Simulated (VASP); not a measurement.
# B2W (P6/mmm) in VASP: a series of runs

The runs below take B2W through single point, with PBEsol.

All numbers are computed with VASP 6.6.1; they aren't measurements. Logs are shortened: lines on timing, memory, paths and dates and some standing lists are left out, and cuts for length are marked.

## 1. The cell of the first run

The structure is hexagonal, space group P6/mmm (No. 191). Conventional cell: a = 3.004 Å, b = 3.004 Å, c = 3.335 Å, α = 90.00°, β = 90.00°, γ = 120.00°. B (site symmetry -6m2) has 3 B at 1.73 Å within 2.3 Å. Within 3.2 Å of W (site symmetry 6/mmm) lie 12 B at 2.41 Å and 6 W at 3.00 Å.

## 2. Single point, PBEsol

INCAR reads:

```
PREC = Accurate ; ENCUT = 500
EDIFF = 1E-6 ; ISMEAR = 0
SIGMA = 0.1 ; LREAL = False
LASPH = True ; NELM = 120
ALGO = Normal ; ISIF = 2
LWAVE = False ; LCHARG = False
GGA = PS ; NBANDS = 17
GGA_COMPAT = False
```

KPOINTS reads:

```
Automatic mesh
0
Gamma
  6 6 6
```

POSCAR reads:

```
B2W
1.0
    3.0035005351      0.0000000000      0.0000000000
   -1.5017502675      2.6011077637      0.0000000000
    0.0000000000      0.0000000000      3.3346183679
B W
2 1
Direct
    0.3333333333      0.6666666667      0.5000000000
    0.6666666667      0.3333333333      0.5000000000
    0.0000000000      0.0000000000      0.0000000000
```

Potentials or basis: VASP PAW PBE potentials, release 64 (B, W_sv).

Run with:

```sh
$ cat potpaw_PBE.64/B/POTCAR potpaw_PBE.64/W_sv/POTCAR > POTCAR
$ mpirun -np 1 vasp_std > vasp.out
```

OUTCAR:

```text
PREC = Accurate
   ENCUT = 500
   EDIFF = 1E-6
   ISMEAR = 0
   LREAL = False
   LASPH = True
   NELM = 120
   ISIF = 2
   GGA = PS

 ion  position               nearest neighbor table
   1  0.333  0.667  0.500-   2 1.73   2 1.73   2 1.73   3 2.41   3 2.41   3 2.41   3 2.41   3 2.41
                             3 2.41
   2  0.667  0.333  0.500-   1 1.73   1 1.73   1 1.73   3 2.41   3 2.41   3 2.41   3 2.41   3 2.41
                             3 2.41
   3  0.000  0.000  0.000-   1 2.41   2 2.41   1 2.41   2 2.41   1 2.41   1 2.41   2 2.41   2 2.41
                             2 2.41   2 2.41   1 2.41   1 2.41

  LATTYP: Found a hexagonal cell.
 ALAT       =     3.0035005351
 C/A-ratio  =     1.1102439733

  Lattice vectors:

 A1 = (   3.0035005351,   0.0000000000,   0.0000000000)
 A2 = (  -1.5017502675,   2.6011077637,   0.0000000000)
 A3 = (   0.0000000000,   0.0000000000,   3.3346183679)

Analysis of symmetry for initial positions (statically):
=====================================================================
 Subroutine PRICEL returns:
 Original cell was already a primitive cell.

 Routine SETGRP: Setting up the symmetry group for a
 hexagonal supercell.

 Subroutine GETGRP returns: Found 24 space group operations
 (whereof 24 operations were pure point group operations)
 out of a pool of 24 trial point group operations.

The static configuration has the point symmetry D_6h.

Analysis of symmetry for dynamics (positions and initial velocities):
=====================================================================
 Subroutine PRICEL returns:
 Original cell was already a primitive cell.

 Routine SETGRP: Setting up the symmetry group for a
 hexagonal supercell.

 Subroutine GETGRP returns: Found 24 space group operations
 (whereof 24 operations were pure point group operations)
 out of a pool of 24 trial point group operations.

The dynamic configuration has the point symmetry D_6h.

 Subroutine INISYM returns: Found 24 space group operations
 (whereof 24 operations are pure point group operations),
 and found     1 'primitive' translations

[... 86 lines left out ...]
 SYSTEM =  unknown system
   PREC   = accura    normal or accurate (medium, high low for compatibility)
   ISTART =      0    job   : 0-new  1-cont  2-samecut
   ICHARG =      2    charge: 1-file 2-atom 10-const
   ISPIN  =      1    spin polarized calculation?
   LNONCOLLINEAR =      F non collinear calculations
   LSORBIT =      F    spin-orbit coupling
   LASPH  =      T    aspherical Exc in radial PAW
   ENCUT  =  500.0 eV  36.75 Ry    6.06 a.u.   5.48  5.48  6.08*2*pi/ulx,y,z
   NELM   =    120;   NELMIN=  2; NELMDL= -5     # of ELM steps
   EDIFF  = 0.1E-05   stopping-criterion for ELM
   LREAL  =      F    real-space projection
   EDIFFG = 0.1E-04   stopping-criterion for IOM
   NSW    =      0    number of steps for IOM
   IBRION =     -1    ionic relax: 0-MD 1-quasi-New 2-CG
   NFREE  =      0    steps in history (QN), initial steepest desc. (CG)
   ISIF   =      2    stress and relaxation
   ISYM   =      2    0-nonsym 1-usesym 2-fastsym
   POTIM  = 0.5000    time-step for ionic-motion
   TEBEG  =    0.0;   TEEND  =   0.0 temperature during run
   PSTRESS=    0.0 pullay stress
   NELECT =      20.0000    total number of electrons
   NUPDOWN=      -1.0000    fix difference up-down
   EMIN   =  10.00;   EMAX   =-10.00  energy-range for DOS
   EFERMI =   0.00;   METHOD = LEGACY
   ISMEAR =     0;   SIGMA  =   0.10  broadening in eV -4-tet -1-fermi 0-gaus
   EFERMI_NEDOS =   21; number of points for ismear=-14 and -15
   IALGO  =     38    algorithm
   IMIX   =      4    mixing-type and parameters
     AMIX     =   0.40;   BMIX     =  1.00
     AMIX_MAG =   1.60;   BMIX_MAG =  1.00
  volume/ion in A,a.u.               =       8.68        58.60
  Fermi-wavevector in a.u.,A,eV,Ry     =   1.499020  2.832737 30.573121  2.247061
  Thomas-Fermi vector in A             =   2.610704
   LORBIT       =      0    0 simple, 1 ext, 2 COOP (PROOUT), +10 PAW based schemes
   GGA     = PS    functional components
   LHFCALC =     F    Hartree Fock is set to
   AEXX    =    0.0000 exact exchange contribution
   IVDW    =     0    specifies the selected vdW correction
   LEPSILON=     F    determine dielectric tensor
   LRPA    =     F    only Hartree local field effects (RPA)
 non-spin polarized calculation
 Gauss-broadening in eV      SIGMA  =   0.10
  energy-cutoff  :      500.00
  volume of cell :       26.05
 maximum number of plane-waves:       684
 NGX is ok and might be reduce to    24
   NGX = 11   NGY = 11   NGZ = 13

 number of electron      19.9999997 magnetization

 Free energy of the ion-electron system (eV)
  ---------------------------------------------------
  ext. energy  EPLUGINS =         0.00000000
  ---------------------------------------------------
  free energy    TOTEN  =       -28.23773656 eV

  energy without entropy =      -28.23084480  energy(sigma->0) =      -28.23429068

 E-fermi :  12.1464     XC(G=0): -13.7101

 val. band max:       12.1043956864   @ k =   0.3333   0.0000   0.1667
 cond. band min:      12.2152719868   @ k =   0.5000   0.0000   0.1667
 fundamental gap:      0.1108763004
 Fermi energy:        12.1464132019

 k-point     1 :       0.0000    0.0000    0.0000
  band No.  band energies     occupation
      1     -62.8585      2.00000
      2     -27.2109      2.00000
      3     -26.8470      2.00000
      4     -26.8470      2.00000
      5      -3.7804      2.00000
      6       6.3884      2.00000
[... 457 lines left out ...]
      4     -26.9357      2.00000
      5      -0.4710      2.00000
      6       4.1597      2.00000
[... 9 lines left out ...]
     16      22.5816      0.00000
     17      24.3722      0.00000

 [... further k-points ...]
[... 5 lines left out ...]
  --------------------------------------------------------------------------------------
  -------------------------------------------------------------------------------------
  Total        0.1560437      0.1560437      0.2170412      0.0000000      0.0000000      0.0000000
  in kB        9.5967573      9.5967573     13.3481318      0.0000000      0.0000000      0.0000000
  external PRESSURE =      10.8472155 kB  Pullay stress =       0.0000000 kB

 VOLUME and BASIS-vectors are now :
 -----------------------------------------------------------------------------
  energy-cutoff  :      500.00
  volume of cell :       26.05
      direct lattice vectors                 reciprocal lattice vectors
     3.003500535  0.000000000  0.000000000     0.332944838  0.192225792  0.000000000
    -1.501750268  2.601107764  0.000000000     0.000000000  0.384451584  0.000000000
     0.000000000  0.000000000  3.334618368     0.000000000  0.000000000  0.299884391

 POSITION                                       TOTAL-FORCE (eV/Angst)
 -----------------------------------------------------------------------------------
     -0.00000      1.73407      1.66731         0.000000     -0.000000      0.000000
      1.50175      0.86704      1.66731        -0.000000      0.000000     -0.000000
      0.00000      0.00000      0.00000         0.000000      0.000000      0.000000
 -----------------------------------------------------------------------------------
    total drift:                               -0.000000      0.000000      0.000000

  FREE ENERGIE OF THE ION-ELECTRON SYSTEM (eV)
  ---------------------------------------------------
  free  energy   TOTEN  =       -28.2377365604 eV

  energy  without entropy=      -28.2308447999  energy(sigma->0) =      -28.23429068
```

OSZICAR:

```text
N       E                     dE             d eps       ncg     rms          rms(c)
DAV:   1     0.120524100030E+03    0.12052E+03   -0.10016E+04   952   0.124E+03
DAV:   2    -0.276427757937E+02   -0.14817E+03   -0.14434E+03  1101   0.342E+02
DAV:   3    -0.317891330364E+02   -0.41464E+01   -0.40538E+01  1113   0.527E+01
DAV:   4    -0.318175606897E+02   -0.28428E-01   -0.28398E-01  1173   0.441E+00
DAV:   5    -0.318177086932E+02   -0.14800E-03   -0.14800E-03  1134   0.342E-01    0.305E+01
DAV:   6    -0.282813208144E+02    0.35364E+01   -0.15051E+01  1080   0.262E+01    0.806E+00
DAV:   7    -0.282551421058E+02    0.26179E-01   -0.44882E-01  1002   0.492E+00    0.548E+00
DAV:   8    -0.282378736453E+02    0.17268E-01   -0.14920E-02  1149   0.990E-01    0.106E-01
DAV:   9    -0.282377437695E+02    0.12988E-03   -0.49391E-04  1067   0.155E-01    0.491E-02
DAV:  10    -0.282377364628E+02    0.73067E-05   -0.59700E-05  1097   0.521E-02    0.138E-02
DAV:  11    -0.282377365604E+02   -0.97545E-07   -0.30359E-06   936   0.176E-02
   1 F= -.28237737E+02 E0= -.28234291E+02  d E =-.689176E-02
```

stdout:

```text
POSCAR found type information on POSCAR B W
 POSCAR found :  2 types and       3 ions
 scaLAPACK will be used
 -----------------------------------------------------------------------------
|                                                                             |
|                                                                             |
|     You enforced a specific xc type in the INCAR file but a different       |
|     I HOPE YOU KNOW WHAT YOU ARE DOING!                                     |
|                                                                             |
 -----------------------------------------------------------------------------

 LDA part: xc-table for (Slater+PW92), standard interpolation
 POSCAR, INCAR and KPOINTS ok, starting setup
 FFT: planning ... GRIDC
 FFT: planning ... GRID_SOFT
 FFT: planning ... GRID
 WAVECAR not read
 entering main loop
```

Wall time 9 s (1 thread of Intel Xeon (Emerald Rapids), shared host); peak memory 0.14 GiB.

What came out:

```
Free energy            : -28.2377 eV
Pressure               : 1.1 GPa
Band gap on the k mesh : zero (bands 10 and 11 overlap by 3.46 eV)
```

Levels at points of the mesh, in eV from the Fermi level:
| k point | band 8 | band 9 | band 10 | band 11 | band 12 | band 13 |
| --- | --- | --- | --- | --- | --- | --- |
| (0.00, 0.00, 0.00) | -4.93 | -4.40 | 0.49 | 0.49 | 2.43 | 2.43 |
| (0.50, 0.00, 0.00) | -5.56 | -4.82 | -0.59 | 1.17 | 2.22 | 2.88 |
| (0.00, 0.00, 0.50) | -2.32 | -2.19 | -2.19 | -2.19 | -2.19 | -0.81 |
| (0.50, 0.00, 0.50) | -6.94 | -4.57 | 0.89 | 2.54 | 3.53 | 4.52 |

Caveat: the k points lie up to 0.40 Å⁻¹ apart, too coarse for converged energies and pressures of a metal; the PAW data sets were made with another functional, which shifts forces and pressure a little; spin-orbit coupling is left out, which moves the levels of the heavy elements.

## 3. Single point, PBEsol

This run uses another cell than the first one, of 8.03 Å³/atom.

INCAR reads:

```
SYSTEM = B2W
PREC     = Accurate       ! precision mode
ENCUT    = 500            ! plane-wave cutoff, eV
EDIFF    = 1E-6           ! SCF threshold, eV
ISMEAR   = 0              ! smearing method
SIGMA    = 0.1            ! smearing width, eV
LREAL    = .FALSE.        ! projectors in reciprocal space
LASPH    = .TRUE.         ! aspherical terms in the spheres
NELM     = 120            ! most SCF steps
ALGO     = Normal         ! electronic algorithm
ISIF     = 2              ! what is computed and relaxed
LWAVE    = .FALSE.        ! write WAVECAR
LCHARG   = .FALSE.        ! write CHGCAR
GGA      = PS             ! functional
NBANDS   = 17             ! bands
GGA_COMPAT= .FALSE.
```

KPOINTS reads:

```
regular mesh
0
G
  18 18 14
  0 0 0
```

POSCAR reads:

```
B2W
1.0
    3.0200000000      0.0000000000      0.0000000000
   -1.5100000000      2.6153967194      0.0000000000
    0.0000000000      0.0000000000      3.0500000000
B W
2 1
Direct
    0.3333333333      0.6666666667      0.5000000000
    0.6666666667      0.3333333333      0.5000000000
    0.0000000000      0.0000000000      0.0000000000
```

Potentials or basis: VASP PAW PBE potentials, release 64 (B, W_sv).

Run with:

```sh
$ cat potpaw_PBE.64/B/POTCAR potpaw_PBE.64/W_sv/POTCAR > POTCAR
$ mpirun -np 1 vasp_std > vasp.out
```

OUTCAR:

```text
SYSTEM = B2W
   PREC = Accurate
   ENCUT = 500
   EDIFF = 1E-6
   ISMEAR = 0
   LREAL = .FALSE.
   LASPH = .TRUE.
   NELM = 120
   ISIF = 2
   GGA = PS

 ion  position               nearest neighbor table
   1  0.333  0.667  0.500-   2 1.74   2 1.74   2 1.74   3 2.32   3 2.32   3 2.32   3 2.32   3 2.32
                             3 2.32
   2  0.667  0.333  0.500-   1 1.74   1 1.74   1 1.74   3 2.32   3 2.32   3 2.32   3 2.32   3 2.32
                             3 2.32
   3  0.000  0.000  0.000-   1 2.32   2 2.32   1 2.32   2 2.32   1 2.32   1 2.32   2 2.32   2 2.32
                             2 2.32   2 2.32   1 2.32   1 2.32

  LATTYP: Found a hexagonal cell.
[... 673 lines left out ...]
 [... further k-points ...]
[... 5 lines left out ...]
  --------------------------------------------------------------------------------------
  -------------------------------------------------------------------------------------
  Total        3.8589765      3.8589765      6.1742817      0.0000000      0.0000000      0.0000000
  in kB      256.6482833    256.6482833    410.6318851      0.0000000      0.0000000      0.0000000
  external PRESSURE =     307.9761505 kB  Pullay stress =       0.0000000 kB

 VOLUME and BASIS-vectors are now :
 -----------------------------------------------------------------------------
  energy-cutoff  :      500.00
  volume of cell :       24.09
      direct lattice vectors                 reciprocal lattice vectors
     3.020000000  0.000000000  0.000000000     0.331125828  0.191175586  0.000000000
    -1.510000000  2.615396719  0.000000000     0.000000000  0.382351172  0.000000000
     0.000000000  0.000000000  3.050000000     0.000000000  0.000000000  0.327868852

 POSITION                                       TOTAL-FORCE (eV/Angst)
 -----------------------------------------------------------------------------------
     -0.00000      1.74360      1.52500         0.000000      0.000000     -0.000000
      1.51000      0.87180      1.52500        -0.000000     -0.000000      0.000000
      0.00000      0.00000      0.00000        -0.000000      0.000000     -0.000000
 -----------------------------------------------------------------------------------
    total drift:                               -0.000000      0.000000      0.000000

  FREE ENERGIE OF THE ION-ELECTRON SYSTEM (eV)
  ---------------------------------------------------
  free  energy   TOTEN  =       -28.0341823245 eV

  energy  without entropy=      -28.0290154395  energy(sigma->0) =      -28.03159888
```

OSZICAR:

```text
N       E                     dE             d eps       ncg     rms          rms(c)
DAV:   1     0.117197268638E+03    0.11720E+03   -0.10053E+04 10064   0.125E+03
DAV:   2    -0.275867443840E+02   -0.14478E+03   -0.14094E+03 11454   0.339E+02
DAV:   3    -0.313807960603E+02   -0.37941E+01   -0.37420E+01 12151   0.512E+01
DAV:   4    -0.314015980118E+02   -0.20802E-01   -0.20773E-01 12054   0.390E+00
DAV:   5    -0.314017026576E+02   -0.10465E-03   -0.10464E-03 12168   0.288E-01    0.375E+01
DAV:   6    -0.280808486732E+02    0.33209E+01   -0.12331E+01 11395   0.259E+01    0.109E+01
DAV:   7    -0.280523765816E+02    0.28472E-01   -0.24785E-01 10679   0.410E+00    0.650E+00
DAV:   8    -0.280346638200E+02    0.17713E-01   -0.12783E-02 12451   0.122E+00    0.467E-01
DAV:   9    -0.280341937604E+02    0.47006E-03   -0.10015E-03 11553   0.314E-01    0.747E-02
DAV:  10    -0.280341822338E+02    0.11527E-04   -0.60980E-05 11741   0.607E-02    0.124E-02
DAV:  11    -0.280341823245E+02   -0.90638E-07   -0.15205E-06  8463   0.123E-02
   1 F= -.28034182E+02 E0= -.28031599E+02  d E =-.516688E-02
```

stdout:

```text
POSCAR found type information on POSCAR B W
 POSCAR found :  2 types and       3 ions
 scaLAPACK will be used
 -----------------------------------------------------------------------------
|                                                                             |
|                                                                             |
|     You enforced a specific xc type in the INCAR file but a different       |
|     I HOPE YOU KNOW WHAT YOU ARE DOING!                                     |
|                                                                             |
 -----------------------------------------------------------------------------

 LDA part: xc-table for (Slater+PW92), standard interpolation
 POSCAR, INCAR and KPOINTS ok, starting setup
 FFT: planning ... GRIDC
 FFT: planning ... GRID_SOFT
 FFT: planning ... GRID
 WAVECAR not read
 entering main loop
```

Run time: 57 s. Hardware: 1 thread of Intel Xeon 8481C, shared host; peak memory 0.23 GiB.

Results:

- Free energy: -28.0342 eV
- Pressure: 30.8 GPa
- Band gap on the k mesh: zero (bands 10 and 11 overlap by 4.83 eV)

Stress tensor (GPa, compression positive):
```
25.66  0.00  0.00
 0.00 25.66  0.00
 0.00  0.00 41.06
```

Levels at points of the mesh, in eV from the Fermi level:
| k point | band 8 | band 9 | band 10 | band 11 | band 12 | band 13 |
| --- | --- | --- | --- | --- | --- | --- |
| (0.00, 0.00, 0.00) | -6.25 | -3.75 | 0.36 | 0.36 | 3.37 | 3.37 |
| (0.50, 0.00, 0.00) | -6.45 | -5.53 | -0.67 | 1.42 | 1.48 | 2.30 |
| (0.00, 0.00, 0.50) | -3.74 | -2.99 | -2.99 | -2.73 | -2.73 | 0.77 |
| (0.50, 0.00, 0.50) | -8.08 | -5.12 | 2.06 | 2.11 | 3.20 | 5.14 |

Caveat: the stress differs along the axes, from 26 to 41 GPa; the PAW data sets were made with another functional, which shifts forces and pressure a little; spin-orbit coupling is left out, which moves the levels of the heavy elements.

The gap in the log of VASP goes by the Fermi energy; the results here count the filled bands.